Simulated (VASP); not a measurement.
# MnRh (Pm-3m) in VASP: single point with PBEsol

Aim: the single point of MnRh with PBEsol.

All numbers are computed with VASP 6.6.1; they aren't measurements. Logs are shortened: lines on timing, memory, paths and dates and some standing lists are left out, and cuts for length are marked.

## Step 1: The cell of the first run

Symmetry: Pm-3m, No. 221, cubic system. Conventional cell: a = 3.044 Å, b = 3.044 Å, c = 3.044 Å, α = 90.00°, β = 90.00°, γ = 90.00°. Mn (site symmetry m-3m) has 8 Rh at 2.64 Å and 6 Mn at 3.04 Å within 3.5 Å. Rh (site symmetry m-3m) has 8 Mn at 2.64 Å and 6 Rh at 3.04 Å within 3.5 Å.

## Step 2: Single point, PBEsol, collinear spin, ferromagnetic start

The input, INCAR:

```
SYSTEM = MnRh
  ALGO = Normal
  EDIFF = 1E-6
  ENCUT = 500
  GGA = PS
  GGA_COMPAT = .False.
  ISIF = 2
  ISMEAR = 1
  ISPIN = 2
  LASPH = .True.
  LCHARG = .False.
  LMAXMIX = 4
  LORBIT = 11
  LREAL = .False.
  LWAVE = .False.
  MAGMOM = 4 0
  NBANDS = 25
  NELM = 200
  PREC = Accurate
  SIGMA = 0.2
```

The input, KPOINTS:

```
Automatic mesh
0
Gamma
  8 8 8
  0.5 0.5 0.5
```

The input, POSCAR:

```
MnRh
1.0
    3.0440000000      0.0000000000      0.0000000000
    0.0000000000      3.0440000000      0.0000000000
    0.0000000000      0.0000000000      3.0440000000
Mn Rh
1 1
Direct
    0.0000000000      0.0000000000      0.0000000000
    0.5000000000      0.5000000000      0.5000000000
```

Potentials or basis: VASP PAW PBE potentials, release 64 (Mn_pv, Rh_pv).

Started as:

```bash
cat potpaw_PBE.64/Mn_pv/POTCAR potpaw_PBE.64/Rh_pv/POTCAR > POTCAR
mpirun -np 1 vasp_std > vasp.out
```

OUTCAR:

```text
SYSTEM = MnRh
   EDIFF = 1E-6
   ENCUT = 500
   GGA = PS
   ISIF = 2
   ISMEAR = 1
   ISPIN = 2
   LASPH = .True.
   LORBIT = 11
   LREAL = .False.
   NELM = 200
   PREC = Accurate

 ion  position               nearest neighbor table
   1  0.000  0.000  0.000-   2 2.64   2 2.64   2 2.64   2 2.64   2 2.64   2 2.64   2 2.64   2 2.64

   2  0.500  0.500  0.500-   1 2.64   1 2.64   1 2.64   1 2.64   1 2.64   1 2.64   1 2.64   1 2.64

  LATTYP: Found a simple cubic cell.
 ALAT       =     3.0440000000

  Lattice vectors:

 A1 = (   3.0440000000,   0.0000000000,   0.0000000000)
 A2 = (   0.0000000000,   3.0440000000,   0.0000000000)
 A3 = (   0.0000000000,   0.0000000000,   3.0440000000)

Analysis of symmetry for initial positions (statically):
=====================================================================
 Subroutine PRICEL returns:
 Original cell was already a primitive cell.

 Routine SETGRP: Setting up the symmetry group for a
 simple cubic supercell.

 Subroutine GETGRP returns: Found 48 space group operations
 (whereof 48 operations were pure point group operations)
 out of a pool of 48 trial point group operations.

The static configuration has the point symmetry O_h .

Analysis of symmetry for dynamics (positions and initial velocities):
=====================================================================
 Subroutine PRICEL returns:
 Original cell was already a primitive cell.

 Routine SETGRP: Setting up the symmetry group for a
 simple cubic supercell.

 Subroutine GETGRP returns: Found 48 space group operations
 (whereof 48 operations were pure point group operations)
 out of a pool of 48 trial point group operations.

The dynamic configuration has the point symmetry O_h .

Analysis of structural, dynamic, and magnetic symmetry:
=====================================================================
 Subroutine PRICEL returns:
 Original cell was already a primitive cell.

 Routine SETGRP: Setting up the symmetry group for a
 simple cubic supercell.

 Subroutine GETGRP returns: Found 48 space group operations
 (whereof 48 operations were pure point group operations)
 out of a pool of 48 trial point group operations.

The overall configuration has the point symmetry O_h .

 Subroutine INISYM returns: Found 48 space group operations
 (whereof 48 operations are pure point group operations),
 and found     1 'primitive' translations

----------------------------------------------------------------------------------------

                                     Primitive cell

  volume of cell :      28.2055

  direct lattice vectors                    reciprocal lattice vectors
     3.044000000  0.000000000  0.000000000     0.328515112  0.000000000  0.000000000
     0.000000000  3.044000000  0.000000000     0.000000000  0.328515112  0.000000000
     0.000000000  0.000000000  3.044000000     0.000000000  0.000000000  0.328515112

  length of vectors
     3.044000000  3.044000000  3.044000000     0.328515112  0.328515112  0.328515112

  position of ions in fractional coordinates (direct lattice)
     0.000000000  0.000000000  0.000000000
     0.500000000  0.500000000  0.500000000

  ion indices of the primitive-cell ions
   primitive index   ion index
                 1           1
                 2           2

----------------------------------------------------------------------------------------

 KPOINTS: Automatic mesh

Automatic generation of k-mesh.
 Grid dimensions read from file:
 generate k-points for:    8    8    8

 Generating k-lattice:

  Cartesian coordinates                     Fractional coordinates (reciprocal lattice)
     0.041064389  0.000000000  0.000000000     0.125000000  0.000000000  0.000000000
     0.000000000  0.041064389  0.000000000     0.000000000  0.125000000  0.000000000
     0.000000000  0.000000000  0.041064389     0.000000000  0.000000000  0.125000000

  Length of vectors
     0.041064389  0.041064389  0.041064389

  Shift w.r.t. Gamma in fractional coordinates (k-lattice)
     0.500000000  0.500000000  0.500000000

 Subroutine IBZKPT returns following result:
 ===========================================

 Found     20 irreducible k-points:

 Following reciprocal coordinates:
            Coordinates               Weight
  0.062500  0.062500  0.062500      8.000000
  0.187500  0.062500  0.062500     24.000000
  0.312500  0.062500  0.062500     24.000000
  0.437500  0.062500  0.062500     24.000000
  0.187500  0.187500  0.062500     24.000000
  0.312500  0.187500  0.062500     48.000000
[... 12 lines left out ...]
  0.437500  0.437500  0.312500     24.000000
  0.437500  0.437500  0.437500      8.000000
   k-points           NKPTS =     20   k-points in BZ     NKDIM =     20   number of bands    NBANDS=     25
   number of dos      NEDOS =    301   number of ions     NIONS =      2
   total plane-waves  NPLWV =  13824
   dimension x,y,z NGX =    24 NGY =   24 NGZ =   24
   dimension x,y,z NGXF=    48 NGYF=   48 NGZF=   48
   ions per type =               1   1
   NGX,Y,Z   is equivalent  to a cutoff of  13.11, 13.11, 13.11 a.u.
   NGXF,Y,Z  is equivalent  to a cutoff of  26.21, 26.21, 26.21 a.u.
 SYSTEM =  MnRh
   PREC   = accura    normal or accurate (medium, high low for compatibility)
   ISTART =      0    job   : 0-new  1-cont  2-samecut
   ICHARG =      2    charge: 1-file 2-atom 10-const
   ISPIN  =      2    spin polarized calculation?
   LNONCOLLINEAR =      F non collinear calculations
   LSORBIT =      F    spin-orbit coupling
   LASPH  =      T    aspherical Exc in radial PAW
   ENCUT  =  500.0 eV  36.75 Ry    6.06 a.u.   5.55  5.55  5.55*2*pi/ulx,y,z
   NELM   =    200;   NELMIN=  2; NELMDL= -5     # of ELM steps
   EDIFF  = 0.1E-05   stopping-criterion for ELM
   LREAL  =      F    real-space projection
   EDIFFG = 0.1E-04   stopping-criterion for IOM
   NSW    =      0    number of steps for IOM
   IBRION =     -1    ionic relax: 0-MD 1-quasi-New 2-CG
   NFREE  =      0    steps in history (QN), initial steepest desc. (CG)
   ISIF   =      2    stress and relaxation
   ISYM   =      2    0-nonsym 1-usesym 2-fastsym
   POTIM  = 0.5000    time-step for ionic-motion
   TEBEG  =    0.0;   TEEND  =   0.0 temperature during run
   PSTRESS=    0.0 pullay stress
   NELECT =      28.0000    total number of electrons
   NUPDOWN=      -1.0000    fix difference up-down
   EMIN   =  10.00;   EMAX   =-10.00  energy-range for DOS
   EFERMI =   0.00;   METHOD = LEGACY
   ISMEAR =     1;   SIGMA  =   0.20  broadening in eV -4-tet -1-fermi 0-gaus
   EFERMI_NEDOS =   21; number of points for ismear=-14 and -15
   IALGO  =     38    algorithm
   IMIX   =      4    mixing-type and parameters
     AMIX     =   0.40;   BMIX     =  1.00
     AMIX_MAG =   1.60;   BMIX_MAG =  1.00
  volume/ion in A,a.u.               =      14.10        95.17
  Fermi-wavevector in a.u.,A,eV,Ry     =   1.633113  3.086136 36.287521  2.667058
  Thomas-Fermi vector in A             =   2.724972
   LORBIT       =     11    0 simple, 1 ext, 2 COOP (PROOUT), +10 PAW based schemes
   GGA     = PS    functional components
   LHFCALC =     F    Hartree Fock is set to
   AEXX    =    0.0000 exact exchange contribution
   IVDW    =     0    specifies the selected vdW correction
   LEPSILON=     F    determine dielectric tensor
   LRPA    =     F    only Hartree local field effects (RPA)
 spin polarized calculation
 Methfessel and Paxton  Order N= 1 SIGMA  =   0.20
  energy-cutoff  :      500.00
  volume of cell :       28.21
 maximum number of plane-waves:       733
 NGX is ok and might be reduce to    24
   NGX = 11   NGY = 11   NGZ = 11

 number of electron      28.0000021 magnetization       4.0941295

 Free energy of the ion-electron system (eV)
  ---------------------------------------------------
  ext. energy  EPLUGINS =         0.00000000
  ---------------------------------------------------
  free energy    TOTEN  =       -17.94915600 eV

  energy without entropy =      -17.95842746  energy(sigma->0) =      -17.95224649

 E-fermi :   9.2912     XC(G=0): -13.2718

 val. band max:        9.2877620976   @ k =   0.4375   0.1875   0.0625
 cond. band min:       9.4685538115   @ k =   0.1875   0.0625   0.0625
 fundamental gap:      0.1807917140
 Fermi energy:         9.2912159470

 spin component 1

 k-point     1 :       0.0625    0.0625    0.0625
  band No.  band energies     occupation
      1     -40.1842      1.00000
      2     -40.1842      1.00000
      3     -40.1822      1.00000
      4     -36.9587      1.00000
      5     -36.9557      1.00000
      6     -36.9557      1.00000
[... 17 lines left out ...]
     24      28.8943      0.00000
     25      28.8944      0.00000
[... 508 lines left out ...]
      2     -40.2123      1.00000
      3     -40.2123      1.00000
      4     -37.0455      1.00000
      5     -37.0455      1.00000
      6     -37.0438      1.00000
[... 17 lines left out ...]
     24      21.1969      0.00000
     25      30.0796      0.00000
 Fermi energy:         9.2912159470

 spin component 2

 k-point     1 :       0.0625    0.0625    0.0625
  band No.  band energies     occupation
      1     -36.6787      1.00000
      2     -36.6787      1.00000
      3     -36.6521      1.00000
      4     -36.3501      1.00000
      5     -36.3224      1.00000
      6     -36.3224      1.00000
[... 17 lines left out ...]
     24      29.1130      0.00000
     25      29.1133      0.00000
[... 509 lines left out ...]
      3     -36.6333      1.00000
      4     -36.4937      1.00000
      5     -36.4937      1.00000
      6     -36.4589      1.00000
[... 17 lines left out ...]
     24      21.7868      0.00000
     25      30.7727      0.00000

------------------------ aborting loop because EDIFF is reached ----------------------------------------

  FORCE on cell =-STRESS in cart. coord.  units (eV):
  Direction    XX          YY          ZZ          XY          YZ          ZX
  --------------------------------------------------------------------------------------
  -------------------------------------------------------------------------------------
  Total       -1.8133877     -1.8133877     -1.8133877     -0.0000000     -0.0000000     -0.0000000
  in kB     -103.0071348   -103.0071348   -103.0071348     -0.0000000     -0.0000000     -0.0000000
  external PRESSURE =    -103.0071348 kB  Pullay stress =       0.0000000 kB

 VOLUME and BASIS-vectors are now :
 -----------------------------------------------------------------------------
  energy-cutoff  :      500.00
  volume of cell :       28.21
      direct lattice vectors                 reciprocal lattice vectors
     3.044000000  0.000000000  0.000000000     0.328515112  0.000000000  0.000000000
     0.000000000  3.044000000  0.000000000     0.000000000  0.328515112  0.000000000
     0.000000000  0.000000000  3.044000000     0.000000000  0.000000000  0.328515112

 POSITION                                       TOTAL-FORCE (eV/Angst)
 -----------------------------------------------------------------------------------
      0.00000      0.00000      0.00000         0.000000      0.000000      0.000000
      1.52200      1.52200      1.52200         0.000000      0.000000      0.000000
 -----------------------------------------------------------------------------------
    total drift:                                0.000000      0.000000     -0.000000

  FREE ENERGIE OF THE ION-ELECTRON SYSTEM (eV)
  ---------------------------------------------------
  free  energy   TOTEN  =       -17.9491560044 eV

  energy  without entropy=      -17.9584274575  energy(sigma->0) =      -17.95224649

 total charge

# of ion       s       p       d       tot
------------------------------------------
    1        0.349   6.278   4.931  11.558
    2        0.384   6.259   7.140  13.783
--------------------------------------------------
tot          0.734  12.537  12.070  25.341

 magnetization (x)

# of ion       s       p       d       tot
------------------------------------------
    1        0.020   0.018   3.446   3.483
    2       -0.017  -0.008   0.522   0.496
--------------------------------------------------
tot          0.003   0.009   3.968   3.980
```

Wall time 20 s (1 thread of Intel Xeon 8481C, shared host); peak memory 0.16 GiB.

What came out:

```yaml
Free_energy: -17.9492 eV
Pressure: -10.3 GPa
Net_moment: 4.09 μB per cell
Site_moments: Mn +3.48; Rh +0.50 μB
Valence_electrons_inside_the_program's_atomic_spheres: Mn 11.56; Rh 13.78
```

Levels at points of the mesh, in eV from the Fermi level:
Spin up:
| k point | band 13 | band 14 | band 15 | band 16 | band 17 | band 18 | band 19 | band 20 |
| --- | --- | --- | --- | --- | --- | --- | --- | --- |
| (0.06, 0.06, 0.06) | -1.09 | -1.09 | -0.15 | 0.22 | 0.22 | 8.41 | 8.41 | 8.58 |
Spin down:
```
           k point  band 8  band 9  band 10  band 11  band 12  band 13  band 14  band 15  band 16  band 17
(0.06, 0.06, 0.06)   -4.04   -4.04    -1.46    -1.46    -1.30     1.60     1.60     2.14     2.50     2.50
```

Caveat: the cell stands under tension; the PAW data sets were made with another functional, which shifts forces and pressure a little.
